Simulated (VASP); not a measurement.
# Settings for MnO₂: DFT+U ground state

MnO₂, P6_3/mmc (no. 194), 6 atoms in the cell. R2SCAN, DFT+U; PAW potentials Mn_pv, O (PBE set). VASP 6.6.1.

Wanted: energy within 2 meV/atom; gap within 0.02 eV; site moments within 0.02 μB; forces within 0.01 eV/Å.

Hubbard U (eV): Mn shell d, U 4; LDAUTYPE: 2; Starting moments (muB): 5, -5, 0, 0, 0, 0.

POSCAR:
```
MnO2
1.0
    2.8549554371      0.0000000000      0.0000000000
   -1.4274777185      2.4724639352      0.0000000000
    0.0000000000      0.0000000000     10.2217427273
Mn O
2 4
Direct
    0.0000000000      0.0000000000      0.5000000000
    0.0000000000      0.0000000000      0.0000000000
    0.6666666667      0.3333333333      0.4068564500
    0.6666666667      0.3333333333      0.0931435500
    0.3333333333      0.6666666667      0.5931435500
    0.3333333333      0.6666666667      0.9068564500
```

The series start from LMAXMIX: 4; Density mixing: linear for magnets; Electronic algorithm: Normal; Aspherical terms in the spheres: true; k-point spacing (1/Å): 0.3; Cutoff (eV): 400; Precision mode: Accurate. Each series keeps the choices made before it, and each single choice may use up half of a tolerance.

## LMAXMIX

| LMAXMIX | Energy less reference (meV/atom) | Gap (eV) | Site moments, largest deviation (μB) | Forces, largest deviation (eV/Å) | SCF iterations | Time (s) |
|---|---|---|---|---|---|---|
| 4 | 0.0 | 2.441 | 0.000 | 0.000 | 17 | 43 |
| 2 | 0.0 | 2.441 | 0.000 | 0.001 | 20 | 47 |

Chosen: 4; no other choice that stays within half of the tolerance saves 30 % of the time.

## Density mixing

| Density mixing | Energy less reference (meV/atom) | Gap (eV) | Site moments, largest deviation (μB) | Forces, largest deviation (eV/Å) | SCF iterations | Time (s) |
|---|---|---|---|---|---|---|
| linear for magnets | 0.0 | 2.441 | 0.000 | 0.000 | 17 | 43 |
| default | 0.0 | 2.441 | 0.000 | 0.001 | 21 | 50 |
| AMIX 0.2, AMIX_MAG 0.8 | 0.0 | 2.441 | 0.000 | 0.001 | 24 | 56 |

Chosen: linear for magnets.

## Electronic algorithm

| Electronic algorithm | Energy less reference (meV/atom) | Gap (eV) | Site moments, largest deviation (μB) | Forces, largest deviation (eV/Å) | SCF iterations | Time (s) |
|---|---|---|---|---|---|---|
| Normal | 0.0 | 2.441 | 0.000 | 0.000 | 17 | 43 |
| Fast | 0.0 | 2.441 | 0.000 | 0.001 | 24 | 75 |
| All | 0.0 | 2.443 | 0.001 | 0.002 | 26 | 75 |
| Damped | 0.0 | 2.441 | 0.001 | 0.000 | 37 | 80 |

Chosen: Normal.

## Aspherical terms in the spheres

| Aspherical terms in the spheres | Energy less reference (meV/atom) | Gap (eV) | Site moments, largest deviation (μB) | Forces, largest deviation (eV/Å) | SCF iterations | Time (s) |
|---|---|---|---|---|---|---|
| true | 0.0 | 2.441 | 0.000 | 0.000 | 17 | 43 |
| false | 115.9 | 1.968 | 0.226 | 0.220 | 19 | 40 |

Chosen: true.

## k-point spacing (1/Å)

| k-point spacing (1/Å) | Energy less reference (meV/atom) | Gap (eV) | Site moments, largest deviation (μB) | Forces, largest deviation (eV/Å) | SCF iterations | Time (s) |
|---|---|---|---|---|---|---|
| 0.6 | 0.2 | 2.612 | 0.000 | 0.018 | 17 | 20 |
| 0.45 | -0.4 | 2.437 | 0.002 | 0.000 | 17 | 27 |
| 0.35 | 0.3 | 2.365 | 0.000 | 0.002 | 19 | 39 |
| 0.3 | 0.0 | 2.441 | 0.000 | 0.000 | 17 | 43 |
| 0.25 | 0.0 | 2.329 | 0.000 | 0.002 | 19 | 58 |
| 0.2 (reference) | 0.0 | 2.351 | 0.000 | 0.000 | 17 | 99 |

Chosen: 0.2; the next looser run is off by more than half of the tolerance, so convergence isn't shown beyond this value.

## Cutoff (eV)

| Cutoff (eV) | Energy less reference (meV/atom) | Gap (eV) | Site moments, largest deviation (μB) | Forces, largest deviation (eV/Å) | SCF iterations | Time (s) |
|---|---|---|---|---|---|---|
| 300 | -131.1 | 2.406 | 0.014 | 0.047 | 17 | 44 |
| 350 | -44.3 | 2.363 | 0.006 | 0.087 | 17 | 72 |
| 400 | -11.9 | 2.351 | 0.002 | 0.002 | 17 | 99 |
| 450 | 1.1 | 2.348 | 0.000 | 0.011 | 17 | 100 |
| 520 | 4.4 | 2.348 | 0.001 | 0.010 | 20 | 131 |
| 700 (reference) | 0.0 | 2.349 | 0.000 | 0.000 | 19 | 263 |

Chosen: 700; the next looser run is off by more than half of the tolerance, so convergence isn't shown beyond this value.

## Precision mode

| Precision mode | Energy less reference (meV/atom) | Gap (eV) | Site moments, largest deviation (μB) | Forces, largest deviation (eV/Å) | SCF iterations | Time (s) |
|---|---|---|---|---|---|---|
| Accurate | 0.0 | 2.349 | 0.000 | 0.000 | 19 | 263 |
| Normal | 0.4 | 2.350 | 0.001 | 0.000 | 20 | 111 |

Chosen: Normal, the fastest of those that stay within half of the tolerance.

## All choices together

| Input | Energy less reference (meV/atom) | Gap (eV) | Site moments, largest deviation (μB) | Forces, largest deviation (eV/Å) | Time (s) |
|---|---|---|---|---|---|
| U tags alone: default cutoff, precision, mixing, smearing and parallel starting moments (naive) | 101.8 | 1.645 | 6.756 | 0.239 | 19 |
| chosen settings | 0.4 | 2.350 | 0.001 | 0.000 | 111 |
| reference settings throughout | 0.0 | 2.349 | 0.000 | 0.000 | 263 |

The chosen settings stay within the tolerance of the reference run, but the reference itself isn't shown to be converged in: k-point spacing (1/Å), Cutoff (eV).

Values of the reference run: Site moments: 3.265, -3.265, -0.135, 0.135, -0.135, 0.135 μB.

## The input

INCAR:
```
ALGO     = Normal         # electronic algorithm
AMIX     = 0.2          
AMIX_MAG = 0.8          
BMIX     = 1E-4         
BMIX_MAG = 1E-4         
EDIFF    = 1E-6           # SCF threshold, eV
ENCUT    = 700            # plane-wave cutoff, eV
ISIF     = 2              # what is computed and relaxed
ISMEAR   = 0              # smearing method
ISPIN    = 2              # spin polarisation
LASPH    = T              # aspherical terms in the spheres
LCHARG   = F              # write CHGCAR
LDAU     = T              # DFT+U
LDAUJ    = 0 0          
LDAUL    = 2 -1           # shell
LDAUPRINT= 1            
LDAUTYPE = 2            
LDAUU    = 4 0            # U, eV
LMAXMIX  = 4              # l up to which the mixer works
LMIXTAU  = T            
LORBIT   = 11             # projections on sites
LREAL    = F              # projectors in reciprocal space
LWAVE    = F              # write WAVECAR
MAGMOM   = 5 -5 0 0 0 0   # initial moments
METAGGA  = R2SCAN         # meta-GGA
NELM     = 200            # most SCF steps
PREC     = Normal         # precision mode
SIGMA    = 0.05           # smearing width, eV
```

KPOINTS:
```
Automatic mesh
0
Gamma
  13 13 4
  0 0 0
```

Commands:
```
cat potpaw_PBE.64/Mn_pv/POTCAR potpaw_PBE.64/O/POTCAR > POTCAR
mpirun -np 4 vasp_std > vasp.out
```

Limits: Magnetic orders weren't compared, so this needn't be the magnetic ground state.

The chosen input took VASP 6.6.1 111 s on 4 cores (Intel Xeon 6975P-C (Granite Rapids)), a shared host.

## An input that fails: U typed against the POSCAR's order of elements, with further changes

It runs to its end, but against the unchanged starting input it is off by 854.0 meV/atom in the energy, 0.356 eV in the gap, 0.330 μB in the site moments, 0.325 eV/Å in the forces.

Changes against the starting input:
```
- NELM = 200
- LDAUL = 2 -1
- LDAUU = 4 0
+ NELM = 60
+ LDAUL = -1 2
+ LDAUU = 0 4
```
